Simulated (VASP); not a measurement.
# ZnNi (P4/mmm) in VASP: single point with PBEsol

Aim: the single point of ZnNi with PBEsol.

All numbers are computed with VASP 6.6.1; they aren't measurements. Logs are shortened: lines on timing, memory, paths and dates and some standing lists are left out, and cuts for length are marked.

**1. The cell of the first run**

It takes space group P4/mmm (No. 123, tetragonal). Conventional cell: a = 2.754 Å, b = 2.754 Å, c = 3.214 Å, α = 90.00°, β = 90.00°, γ = 90.00°. Within 3.3 Å of Zn (site symmetry 4/mmm) lie 8 Ni at 2.52 Å and 6 Zn at 2.75 to 3.21 Å. Ni (site symmetry 4/mmm) has 8 Zn at 2.52 Å and 6 Ni at 2.75 to 3.21 Å within 3.3 Å.

**2. Single point, PBEsol**

Input file INCAR:

```
PREC = Accurate ; ENCUT = 600
EDIFF = 1E-6 ; ISMEAR = 1
SIGMA = 0.05 ; LREAL = F
LASPH = T ; NELM = 120
ALGO = Normal ; ISIF = 2
LWAVE = F ; LCHARG = F
GGA = PS ; NBANDS = 18
GGA_COMPAT = F
```

Input file KPOINTS:

```
Automatic mesh
0
Gamma
  19 19 16
```

Input file POSCAR:

```
ZnNi
1.0
    2.7541809127      0.0000000000      0.0000000000
    0.0000000000      2.7541809127      0.0000000000
    0.0000000000      0.0000000000      3.2140000000
Zn Ni
1 1
Direct
    0.5000000000      0.5000000000      0.5000000000
    0.0000000000      0.0000000000      0.0000000000
```

Potentials or basis: VASP PAW PBE potentials, release 64 (Zn, Ni).

Command:

```bash
$ cat potpaw_PBE.64/Zn/POTCAR potpaw_PBE.64/Ni/POTCAR > POTCAR
$ mpirun -np 1 vasp_std > vasp.out
```

OUTCAR:

```text
PREC = Accurate
   ENCUT = 600
   EDIFF = 1E-6
   ISMEAR = 1
   LREAL = F
   LASPH = T
   NELM = 120
   ISIF = 2
   GGA = PS

 ion  position               nearest neighbor table
   1  0.500  0.500  0.500-   2 2.52   2 2.52   2 2.52   2 2.52   2 2.52   2 2.52   2 2.52   2 2.52

   2  0.000  0.000  0.000-   1 2.52   1 2.52   1 2.52   1 2.52   1 2.52   1 2.52   1 2.52   1 2.52

  LATTYP: Found a simple tetragonal cell.
 ALAT       =     2.7541809127
 C/A-ratio  =     1.1669531167

  Lattice vectors:

 A1 = (   2.7541809127,   0.0000000000,   0.0000000000)
 A2 = (   0.0000000000,   2.7541809127,   0.0000000000)
 A3 = (   0.0000000000,   0.0000000000,   3.2140000000)

Analysis of symmetry for initial positions (statically):
=====================================================================
 Subroutine PRICEL returns:
 Original cell was already a primitive cell.

 Routine SETGRP: Setting up the symmetry group for a
 simple tetragonal supercell.

 Subroutine GETGRP returns: Found 16 space group operations
 (whereof 16 operations were pure point group operations)
 out of a pool of 16 trial point group operations.

The static configuration has the point symmetry D_4h.

Analysis of symmetry for dynamics (positions and initial velocities):
=====================================================================
 Subroutine PRICEL returns:
 Original cell was already a primitive cell.

 Routine SETGRP: Setting up the symmetry group for a
 simple tetragonal supercell.

 Subroutine GETGRP returns: Found 16 space group operations
 (whereof 16 operations were pure point group operations)
 out of a pool of 16 trial point group operations.

The dynamic configuration has the point symmetry D_4h.

 Subroutine INISYM returns: Found 16 space group operations
 (whereof 16 operations are pure point group operations),
 and found     1 'primitive' translations

----------------------------------------------------------------------------------------

                                     Primitive cell

  volume of cell :      24.3798

  direct lattice vectors                    reciprocal lattice vectors
     2.754180913  0.000000000  0.000000000     0.363084355  0.000000000  0.000000000
     0.000000000  2.754180913  0.000000000     0.000000000  0.363084355  0.000000000
     0.000000000  0.000000000  3.214000000     0.000000000  0.000000000  0.311138768

  length of vectors
     2.754180913  2.754180913  3.214000000     0.363084355  0.363084355  0.311138768

  position of ions in fractional coordinates (direct lattice)
     0.500000000  0.500000000  0.500000000
     0.000000000  0.000000000  0.000000000

  ion indices of the primitive-cell ions
   primitive index   ion index
                 1           1
                 2           2

----------------------------------------------------------------------------------------

 KPOINTS: Automatic mesh

Automatic generation of k-mesh.
 Grid dimensions read from file:
 generate k-points for:   19   19   16

 Generating k-lattice:

  Cartesian coordinates                     Fractional coordinates (reciprocal lattice)
     0.019109703  0.000000000  0.000000000     0.052631579  0.000000000  0.000000000
     0.000000000  0.019109703  0.000000000     0.000000000  0.052631579  0.000000000
     0.000000000  0.000000000  0.019446173     0.000000000  0.000000000  0.062500000

  Length of vectors
     0.019109703  0.019109703  0.019446173

  Shift w.r.t. Gamma in fractional coordinates (k-lattice)
     0.000000000  0.000000000  0.000000000

 Subroutine IBZKPT returns following result:
 ===========================================

 Found    495 irreducible k-points:

 Following reciprocal coordinates:
            Coordinates               Weight
  0.000000  0.000000  0.000000      1.000000
  0.052632  0.000000  0.000000      4.000000
  0.105263  0.000000  0.000000      4.000000
  0.157895  0.000000  0.000000      4.000000
  0.210526  0.000000  0.000000      4.000000
  0.263158  0.000000  0.000000      4.000000
[... 16 lines left out ...]
  0.263158  0.105263  0.000000      8.000000
  0.315789  0.105263  0.000000      8.000000
 [... further k-points ...]
   k-points           NKPTS =    495   k-points in BZ     NKDIM =    495   number of bands    NBANDS=     18
   number of dos      NEDOS =    301   number of ions     NIONS =      2
   total plane-waves  NPLWV =  16128
   dimension x,y,z NGX =    24 NGY =   24 NGZ =   28
   dimension x,y,z NGXF=    48 NGYF=   48 NGZF=   56
   ions per type =               1   1
   NGX,Y,Z   is equivalent  to a cutoff of  14.49, 14.49, 14.48 a.u.
   NGXF,Y,Z  is equivalent  to a cutoff of  28.97, 28.97, 28.97 a.u.
 SYSTEM =  unknown system
   PREC   = accura    normal or accurate (medium, high low for compatibility)
   ISTART =      0    job   : 0-new  1-cont  2-samecut
   ICHARG =      2    charge: 1-file 2-atom 10-const
   ISPIN  =      1    spin polarized calculation?
   LNONCOLLINEAR =      F non collinear calculations
   LSORBIT =      F    spin-orbit coupling
   LASPH  =      T    aspherical Exc in radial PAW
   ENCUT  =  600.0 eV  44.10 Ry    6.64 a.u.   5.50  5.50  6.42*2*pi/ulx,y,z
   NELM   =    120;   NELMIN=  2; NELMDL= -5     # of ELM steps
   EDIFF  = 0.1E-05   stopping-criterion for ELM
   LREAL  =      F    real-space projection
   EDIFFG = 0.1E-04   stopping-criterion for IOM
   NSW    =      0    number of steps for IOM
   IBRION =     -1    ionic relax: 0-MD 1-quasi-New 2-CG
   NFREE  =      0    steps in history (QN), initial steepest desc. (CG)
   ISIF   =      2    stress and relaxation
   ISYM   =      2    0-nonsym 1-usesym 2-fastsym
   POTIM  = 0.5000    time-step for ionic-motion
   TEBEG  =    0.0;   TEEND  =   0.0 temperature during run
   PSTRESS=    0.0 pullay stress
   NELECT =      22.0000    total number of electrons
   NUPDOWN=      -1.0000    fix difference up-down
   EMIN   =  10.00;   EMAX   =-10.00  energy-range for DOS
   EFERMI =   0.00;   METHOD = LEGACY
   ISMEAR =     1;   SIGMA  =   0.05  broadening in eV -4-tet -1-fermi 0-gaus
   EFERMI_NEDOS =   21; number of points for ismear=-14 and -15
   IALGO  =     38    algorithm
   IMIX   =      4    mixing-type and parameters
     AMIX     =   0.40;   BMIX     =  1.00
     AMIX_MAG =   1.60;   BMIX_MAG =  1.00
  volume/ion in A,a.u.               =      12.19        82.26
  Fermi-wavevector in a.u.,A,eV,Ry     =   1.581996  2.989539 34.051467  2.502712
  Thomas-Fermi vector in A             =   2.681987
   LORBIT       =      0    0 simple, 1 ext, 2 COOP (PROOUT), +10 PAW based schemes
   GGA     = PS    functional components
   LHFCALC =     F    Hartree Fock is set to
   AEXX    =    0.0000 exact exchange contribution
   IVDW    =     0    specifies the selected vdW correction
   LEPSILON=     F    determine dielectric tensor
   LRPA    =     F    only Hartree local field effects (RPA)
 non-spin polarized calculation
 Methfessel and Paxton  Order N= 1 SIGMA  =   0.05
  energy-cutoff  :      600.00
  volume of cell :       24.38
 maximum number of plane-waves:       837
 NGX is ok and might be reduce to    24
   NGX = 11   NGY = 11   NGZ = 13

 number of electron      21.9999999 magnetization

 Free energy of the ion-electron system (eV)
  ---------------------------------------------------
  ext. energy  EPLUGINS =         0.00000000
  ---------------------------------------------------
  free energy    TOTEN  =        -8.23156218 eV

  energy without entropy =       -8.23147352  energy(sigma->0) =       -8.23153263

 E-fermi :   5.8026     XC(G=0): -12.8283

 val. band max:        5.8008012439   @ k =   0.4211   0.1053   0.4375
 cond. band min:       5.8036549903   @ k =   0.4737   0.2105   0.3125
 fundamental gap:      0.0028537464
 Fermi energy:         5.8025954007

 k-point     1 :       0.0000    0.0000    0.0000
  band No.  band energies     occupation
      1      -4.2122      2.00000
      2      -1.7873      2.00000
      3      -1.7012      2.00000
      4      -0.9730      2.00000
      5      -0.9730      2.00000
      6      -0.8189      2.00000
[... 10 lines left out ...]
     17      21.8224      0.00000
     18      28.5026      0.00000

 k-point     2 :       0.0526    0.0000    0.0000
  band No.  band energies     occupation
      1      -4.1541      2.00000
      2      -1.7755      2.00000
      3      -1.6903      2.00000
      4      -0.9827      2.00000
      5      -0.9701      2.00000
      6      -0.8264      2.00000
[... 10 lines left out ...]
     17      22.2205      0.00000
     18      28.2323      0.00000

 k-point     3 :       0.1053    0.0000    0.0000
  band No.  band energies     occupation
      1      -3.9811      2.00000
      2      -1.7430      2.00000
      3      -1.6563      2.00000
      4      -1.0105      2.00000
      5      -0.9617      2.00000
      6      -0.8480      2.00000
[... 10 lines left out ...]
     17      23.5056      0.00000
     18      27.2048      0.00000

 k-point     4 :       0.1579    0.0000    0.0000
  band No.  band energies     occupation
      1      -3.6972      2.00000
      2      -1.6964      2.00000
      3      -1.5961      2.00000
      4      -1.0533      2.00000
      5      -0.9487      2.00000
      6      -0.8811      2.00000
[... 375 lines left out ...]
      4      -1.1083      2.00000
      5      -0.9758      2.00000
      6      -0.9442      2.00000
[... 10 lines left out ...]
     17      24.3982      0.00000
     18      24.8198      0.00000

 k-point    23 :       0.2632    0.1053    0.0000
  band No.  band energies     occupation
      1      -2.6444      2.00000
      2      -1.5324      2.00000
      3      -1.3776      2.00000
      4      -1.1670      2.00000
      5      -0.9646      2.00000
      6      -0.9642      2.00000
[... 10 lines left out ...]
     17      23.3802      0.00000
     18      23.9589      0.00000

 k-point    24 :       0.3158    0.1053    0.0000
  band No.  band energies     occupation
      1      -2.1835      2.00000
      2      -1.4804      2.00000
      3      -1.2600      2.00000
      4      -1.2235      2.00000
      5      -0.9528      2.00000
      6      -0.8988      2.00000
[... 10 lines left out ...]
     17      22.2147      0.00000
     18      23.1544      0.00000

 [... further k-points ...]

------------------------ aborting loop because EDIFF is reached ----------------------------------------

  FORCE on cell =-STRESS in cart. coord.  units (eV):
  Direction    XX          YY          ZZ          XY          YZ          ZX
  --------------------------------------------------------------------------------------
  -------------------------------------------------------------------------------------
  Total       -1.3745450     -1.3745450     -1.1473399      0.0000000      0.0000000      0.0000000
  in kB      -90.3314011    -90.3314011    -75.4000901      0.0000000      0.0000000      0.0000000
  external PRESSURE =     -85.3542974 kB  Pullay stress =       0.0000000 kB

 VOLUME and BASIS-vectors are now :
 -----------------------------------------------------------------------------
  energy-cutoff  :      600.00
  volume of cell :       24.38
      direct lattice vectors                 reciprocal lattice vectors
     2.754180913  0.000000000  0.000000000     0.363084355  0.000000000  0.000000000
     0.000000000  2.754180913  0.000000000     0.000000000  0.363084355  0.000000000
     0.000000000  0.000000000  3.214000000     0.000000000  0.000000000  0.311138768

 POSITION                                       TOTAL-FORCE (eV/Angst)
 -----------------------------------------------------------------------------------
      1.37709      1.37709      1.60700         0.000000      0.000000      0.000000
      0.00000      0.00000      0.00000         0.000000      0.000000      0.000000
 -----------------------------------------------------------------------------------
    total drift:                                0.000000      0.000000     -0.000000

  FREE ENERGIE OF THE ION-ELECTRON SYSTEM (eV)
  ---------------------------------------------------
  free  energy   TOTEN  =        -8.2315621845 eV

  energy  without entropy=       -8.2314735193  energy(sigma->0) =       -8.23153263
```

Run time: 2.3 min. Hardware: 1 thread of Intel Xeon (Emerald Rapids), shared host; peak memory 0.38 GiB.

Results:

| Quantity | Value |
| --- | --- |
| Free energy | -8.2316 eV |
| Pressure | -8.5 GPa |
| Band gap on the k mesh | zero (bands 11 and 12 overlap by 5.24 eV) |

Caveat: the cell stands under tension; the PAW data sets were made with another functional, which shifts forces and pressure a little.
